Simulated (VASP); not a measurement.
# SrMg (P4/mmm) in VASP: notebook

Runs on SrMg. Level: r2SCAN. Tasks: single point.

Program: VASP 6.6.1. These are calculated values, not measurements. Logs are shortened: lines on timing, memory, paths and dates and some standing lists are left out, and cuts for length are marked.

## Step 1: The cell of the first run

The structure is tetragonal, space group P4/mmm (No. 123). The conventional cell has a = 4.017 Å, b = 4.017 Å, c = 3.783 Å, α = 90.00°, β = 90.00°, γ = 90.00°. Within 4.5 Å of Sr (site symmetry 4/mmm) lie 8 Mg at 3.41 Å and 6 Sr at 3.78 to 4.02 Å. Mg (site symmetry 4/mmm) has 8 Sr at 3.41 Å and 6 Mg at 3.78 to 4.02 Å within 4.5 Å.

## Step 2: Single point, r2SCAN (strain +0.030 along x and y, -0.030 along z)

POSCAR reads:

```
SrMg
1.0
    4.0170000000      0.0000000000      0.0000000000
    0.0000000000      4.0170000000      0.0000000000
    0.0000000000      0.0000000000      3.7830000000
Sr Mg
1 1
Direct
    0.5000000000      0.5000000000      0.5000000000
    0.0000000000      0.0000000000      0.0000000000
```

INCAR.step1 reads:

```
PREC = Accurate
ENCUT = 520
ISMEAR = 0
SIGMA = 0.15
LREAL = F
LASPH = T
NELM = 100
NBANDS = 13
GGA = PE
ALGO = Normal
EDIFF = 1E-4
LWAVE = T
LCHARG = F
```

INCAR.step2 reads:

```
PREC = Accurate
ENCUT = 520
EDIFF = 1E-7
ISMEAR = 0
SIGMA = 0.15
LREAL = F
LASPH = T
NELM = 100
ALGO = Normal
ISIF = 2
LWAVE = F
LCHARG = T
METAGGA = R2SCAN
LMIXTAU = T
LELF = T
LVHAR = T
NBANDS = 13
ISTART = 1
```

KPOINTS reads:

```
Automatic mesh
0
Gamma
  12 12 12
```

Potentials or basis: VASP PAW PBE potentials, release 64 (Sr_sv, Mg).

Launch:

```bash
> cat potpaw_PBE.64/Sr_sv/POTCAR potpaw_PBE.64/Mg/POTCAR > POTCAR
> cp INCAR.step1 INCAR
> mpirun -np 1 vasp_std > vasp.out
> cp INCAR.step2 INCAR
> mpirun -np 1 vasp_std > vasp.out
```

OUTCAR:

```text
PREC = Accurate
   ENCUT = 520
   EDIFF = 1E-7
   ISMEAR = 0
   LREAL = F
   LASPH = T
   NELM = 100
   ISIF = 2
   METAGGA = R2SCAN
   ISTART = 1

 ion  position               nearest neighbor table
   1  0.500  0.500  0.500-   2 3.41   2 3.41   2 3.41   2 3.41   2 3.41   2 3.41   2 3.41   2 3.41

   2  0.000  0.000  0.000-   1 3.41   1 3.41   1 3.41   1 3.41   1 3.41   1 3.41   1 3.41   1 3.41

  LATTYP: Found a simple tetragonal cell.
 ALAT       =     4.0170000000
 C/A-ratio  =     0.9417475728

  Lattice vectors:

 A1 = (   4.0170000000,   0.0000000000,   0.0000000000)
 A2 = (   0.0000000000,   4.0170000000,   0.0000000000)
 A3 = (   0.0000000000,   0.0000000000,   3.7830000000)

Analysis of symmetry for initial positions (statically):
=====================================================================
 Subroutine PRICEL returns:
 Original cell was already a primitive cell.

 Routine SETGRP: Setting up the symmetry group for a
 simple tetragonal supercell.

 Subroutine GETGRP returns: Found 16 space group operations
 (whereof 16 operations were pure point group operations)
 out of a pool of 16 trial point group operations.

The static configuration has the point symmetry D_4h.

Analysis of symmetry for dynamics (positions and initial velocities):
=====================================================================
 Subroutine PRICEL returns:
 Original cell was already a primitive cell.

 Routine SETGRP: Setting up the symmetry group for a
 simple tetragonal supercell.

 Subroutine GETGRP returns: Found 16 space group operations
 (whereof 16 operations were pure point group operations)
 out of a pool of 16 trial point group operations.

The dynamic configuration has the point symmetry D_4h.

 Subroutine INISYM returns: Found 16 space group operations
 (whereof 16 operations are pure point group operations),
 and found     1 'primitive' translations

----------------------------------------------------------------------------------------

                                     Primitive cell

  volume of cell :      61.0436

  direct lattice vectors                    reciprocal lattice vectors
     4.017000000  0.000000000  0.000000000     0.248941997  0.000000000  0.000000000
     0.000000000  4.017000000  0.000000000     0.000000000  0.248941997  0.000000000
     0.000000000  0.000000000  3.783000000     0.000000000  0.000000000  0.264340471

  length of vectors
     4.017000000  4.017000000  3.783000000     0.248941997  0.248941997  0.264340471

  position of ions in fractional coordinates (direct lattice)
     0.500000000  0.500000000  0.500000000
     0.000000000  0.000000000  0.000000000

  ion indices of the primitive-cell ions
   primitive index   ion index
                 1           1
                 2           2

----------------------------------------------------------------------------------------

 KPOINTS: Automatic mesh

Automatic generation of k-mesh.
 Grid dimensions read from file:
 generate k-points for:   12   12   12

 Generating k-lattice:

  Cartesian coordinates                     Fractional coordinates (reciprocal lattice)
     0.020745166  0.000000000  0.000000000     0.083333333  0.000000000  0.000000000
     0.000000000  0.020745166  0.000000000     0.000000000  0.083333333  0.000000000
     0.000000000  0.000000000  0.022028373     0.000000000  0.000000000  0.083333333

  Length of vectors
     0.020745166  0.020745166  0.022028373

  Shift w.r.t. Gamma in fractional coordinates (k-lattice)
     0.000000000  0.000000000  0.000000000

 Subroutine IBZKPT returns following result:
 ===========================================

 Found    196 irreducible k-points:

 Following reciprocal coordinates:
            Coordinates               Weight
  0.000000  0.000000  0.000000      1.000000
  0.083333  0.000000  0.000000      4.000000
  0.166667  0.000000  0.000000      4.000000
  0.250000  0.000000  0.000000      4.000000
  0.333333  0.000000  0.000000      4.000000
  0.416667  0.000000  0.000000      4.000000
[... 16 lines left out ...]
  0.333333  0.333333  0.000000      4.000000
  0.416667  0.333333  0.000000      8.000000
 [... further k-points ...]
   k-points           NKPTS =    196   k-points in BZ     NKDIM =    196   number of bands    NBANDS=     13
   number of dos      NEDOS =    301   number of ions     NIONS =      2
   total plane-waves  NPLWV =  25200
   dimension x,y,z NGX =    30 NGY =   30 NGZ =   28
   dimension x,y,z NGXF=    60 NGYF=   60 NGZF=   56
   ions per type =               1   1
   NGX,Y,Z   is equivalent  to a cutoff of  12.42, 12.42, 12.30 a.u.
   NGXF,Y,Z  is equivalent  to a cutoff of  24.83, 24.83, 24.61 a.u.
 SYSTEM =  unknown system
   PREC   = accura    normal or accurate (medium, high low for compatibility)
   ISTART =      1    job   : 0-new  1-cont  2-samecut
   ICHARG =      0    charge: 1-file 2-atom 10-const
   ISPIN  =      1    spin polarized calculation?
   LNONCOLLINEAR =      F non collinear calculations
   LSORBIT =      F    spin-orbit coupling
   LASPH  =      T    aspherical Exc in radial PAW
   ENCUT  =  520.0 eV  38.22 Ry    6.18 a.u.   7.47  7.47  7.03*2*pi/ulx,y,z
   NELM   =    100;   NELMIN=  2; NELMDL=  0     # of ELM steps
   EDIFF  = 0.1E-06   stopping-criterion for ELM
   LREAL  =      F    real-space projection
   EDIFFG = 0.1E-05   stopping-criterion for IOM
   NSW    =      0    number of steps for IOM
   IBRION =     -1    ionic relax: 0-MD 1-quasi-New 2-CG
   NFREE  =      0    steps in history (QN), initial steepest desc. (CG)
   ISIF   =      2    stress and relaxation
   ISYM   =      2    0-nonsym 1-usesym 2-fastsym
   POTIM  = 0.5000    time-step for ionic-motion
   TEBEG  =    0.0;   TEEND  =   0.0 temperature during run
   PSTRESS=    0.0 pullay stress
   NELECT =      12.0000    total number of electrons
   NUPDOWN=      -1.0000    fix difference up-down
   EMIN   =  10.00;   EMAX   =-10.00  energy-range for DOS
   EFERMI =   0.00;   METHOD = LEGACY
   ISMEAR =     0;   SIGMA  =   0.15  broadening in eV -4-tet -1-fermi 0-gaus
   EFERMI_NEDOS =   21; number of points for ismear=-14 and -15
   IALGO  =     38    algorithm
   IMIX   =      4    mixing-type and parameters
     AMIX     =   0.40;   BMIX     =  1.00
     AMIX_MAG =   1.60;   BMIX_MAG =  1.00
  volume/ion in A,a.u.               =      30.52       205.97
  Fermi-wavevector in a.u.,A,eV,Ry     =   0.951894  1.798819 12.328268  0.906102
  Thomas-Fermi vector in A             =   2.080406
   LORBIT       =      0    0 simple, 1 ext, 2 COOP (PROOUT), +10 PAW based schemes
   METAGGA = R2SCAN    functional components
   LHFCALC =     F    Hartree Fock is set to
   AEXX    =    0.0000 exact exchange contribution
   IVDW    =     0    specifies the selected vdW correction
   LEPSILON=     F    determine dielectric tensor
   LRPA    =     F    only Hartree local field effects (RPA)
 non-spin polarized calculation
 Gauss-broadening in eV      SIGMA  =   0.15
  energy-cutoff  :      520.00
  volume of cell :       61.04
 maximum number of plane-waves:      1668
 NGX is ok and might be reduce to    30
   NGX = 15   NGY = 15   NGZ = 15

 number of electron      12.0000000 magnetization

 Free energy of the ion-electron system (eV)
  ---------------------------------------------------
  ext. energy  EPLUGINS =         0.00000000
  ---------------------------------------------------
  free energy    TOTEN  =       -19.15715236 eV

  energy without entropy =      -19.14073108  energy(sigma->0) =      -19.14894172

 E-fermi :   2.6256     XC(G=0):  -9.0348

 val. band max:        2.6231936971   @ k =   0.3333   0.3333   0.1667
 cond. band min:       2.6305417505   @ k =   0.5000   0.0833   0.5000
 fundamental gap:      0.0073480534
 Fermi energy:         2.6255791373

 k-point     1 :       0.0000    0.0000    0.0000
  band No.  band energies     occupation
      1     -34.3328      2.00000
      2     -15.6793      2.00000
      3     -15.6793      2.00000
      4     -15.6423      2.00000
      5      -2.7982      2.00000
      6       3.4157      0.00000
      7       3.6204      0.00000
      8       6.8849      0.00000
      9       6.8849      0.00000
     10       7.8663      0.00000
     11       8.0391      0.00000
     12       8.3284      0.00000
     13       8.3284      0.00000

 k-point     2 :       0.0833    0.0000    0.0000
  band No.  band energies     occupation
      1     -34.3320      2.00000
      2     -15.6956      2.00000
      3     -15.6778      2.00000
      4     -15.6410      2.00000
      5      -2.7122      2.00000
      6       3.3376      0.00000
      7       3.6406      0.00000
      8       6.5786      0.00000
      9       6.8290      0.00000
     10       7.5371      0.00000
     11       8.1970      0.00000
     12       8.3512      0.00000
     13       8.8574      0.00000

 k-point     3 :       0.1667    0.0000    0.0000
  band No.  band energies     occupation
      1     -34.3297      2.00000
      2     -15.7397      2.00000
      3     -15.6737      2.00000
      4     -15.6373      2.00000
      5      -2.4592      2.00000
      6       2.9903      0.00058
      7       3.7674      0.00000
      8       6.0796      0.00000
      9       6.8543      0.00000
     10       6.9741      0.00000
     11       8.4151      0.00000
     12       8.7742      0.00000
     13       9.5083      0.00000

 k-point     4 :       0.2500    0.0000    0.0000
  band No.  band energies     occupation
      1     -34.3266      2.00000
      2     -15.7991      2.00000
      3     -15.6681      2.00000
      4     -15.6323      2.00000
      5      -2.0534      2.00000
      6       2.3624      1.98691
      7       3.9903      0.00000
      8       5.6263      0.00000
      9       6.4979      0.00000
     10       7.1919      0.00000
     11       8.5063      0.00000
     12       9.3707      0.00000
     13       9.8729      0.00000

 k-point     5 :       0.3333    0.0000    0.0000
  band No.  band energies     occupation
      1     -34.3234      2.00000
      2     -15.8576      2.00000
      3     -15.6625      2.00000
      4     -15.6273      2.00000
      5      -1.5148      2.00000
      6       1.5739      2.00000
      7       4.2615      0.00000
      8       5.2771      0.00000
      9       6.1387      0.00000
     10       7.8287      0.00000
     11       8.6028      0.00000
     12       9.0663      0.00000
     13       9.9308      0.00000
[... 257 lines left out ...]
 k-point    22 :       0.5000    0.2500    0.0000
  band No.  band energies     occupation
      1     -34.3143      2.00000
      2     -15.8951      2.00000
      3     -15.7675      2.00000
      4     -15.6126      2.00000
      5      -0.1415      2.00000
      6       0.9234      2.00000
      7       3.5058      0.00000
      8       4.5252      0.00000
      9       6.1882      0.00000
     10       7.4063      0.00000
     11       9.0689      0.00000
     12       9.4776      0.00000
     13      10.3863      0.00000

 k-point    23 :       0.3333    0.3333    0.0000
  band No.  band energies     occupation
      1     -34.3143      2.00000
      2     -15.8345      2.00000
      3     -15.8267      2.00000
      4     -15.6127      2.00000
      5      -0.5828      2.00000
      6       2.0369      2.00000
      7       2.7103      0.42468
      8       4.6852      0.00000
      9       6.5106      0.00000
     10       7.0063      0.00000
     11       8.7573      0.00000
     12       8.8413      0.00000
     13      11.1362      0.00000

 k-point    24 :       0.4167    0.3333    0.0000
  band No.  band energies     occupation
      1     -34.3121      2.00000
      2     -15.8706      2.00000
      3     -15.8239      2.00000
      4     -15.6091      2.00000
      5      -0.2247      2.00000
      6       1.6914      2.00000
      7       2.8621      0.02574
      8       4.3658      0.00000
      9       6.4552      0.00000
     10       6.9740      0.00000
     11       8.9862      0.00000
     12       9.2004      0.00000
     13      11.0624      0.00000

 [... further k-points ...]

------------------------ aborting loop because EDIFF is reached ----------------------------------------

  FORCE on cell =-STRESS in cart. coord.  units (eV):
  Direction    XX          YY          ZZ          XY          YZ          ZX
  --------------------------------------------------------------------------------------
  -------------------------------------------------------------------------------------
  Total        1.9828472      1.9828472      2.3126500      0.0000000      0.0000000      0.0000000
  in kB       52.0427013     52.0427013     60.6988524      0.0000000      0.0000000      0.0000000
  external PRESSURE =      54.9280850 kB  Pullay stress =       0.0000000 kB

 VOLUME and BASIS-vectors are now :
 -----------------------------------------------------------------------------
  energy-cutoff  :      520.00
  volume of cell :       61.04
      direct lattice vectors                 reciprocal lattice vectors
     4.017000000  0.000000000  0.000000000     0.248941997  0.000000000  0.000000000
     0.000000000  4.017000000  0.000000000     0.000000000  0.248941997  0.000000000
     0.000000000  0.000000000  3.783000000     0.000000000  0.000000000  0.264340471

 POSITION                                       TOTAL-FORCE (eV/Angst)
 -----------------------------------------------------------------------------------
      2.00850      2.00850      1.89150         0.000000      0.000000      0.000000
      0.00000      0.00000      0.00000         0.000000      0.000000      0.000000
 -----------------------------------------------------------------------------------
    total drift:                                0.000000      0.000000      0.000000

  FREE ENERGIE OF THE ION-ELECTRON SYSTEM (eV)
  ---------------------------------------------------
  free  energy   TOTEN  =       -19.1571523561 eV

  energy  without entropy=      -19.1407310810  energy(sigma->0) =      -19.14894172
```

Wall time 8 min (1 thread of Intel Xeon Platinum 8488C (Sapphire Rapids), shared host); peak memory 0.31 GiB.

Results:

```
Free energy            : -19.1572 eV
Pressure               : 5.5 GPa
Band gap on the k mesh : zero (bands 6 and 7 overlap by 1.63 eV)
```

Caveat: the cell differs from its parent crystal (strain +0.030 along x and y, -0.030 along z); the cell stands under pressure; the PAW data sets were made with another functional, which shifts forces and pressure a little.

(Part 1 of 2 ends here.)
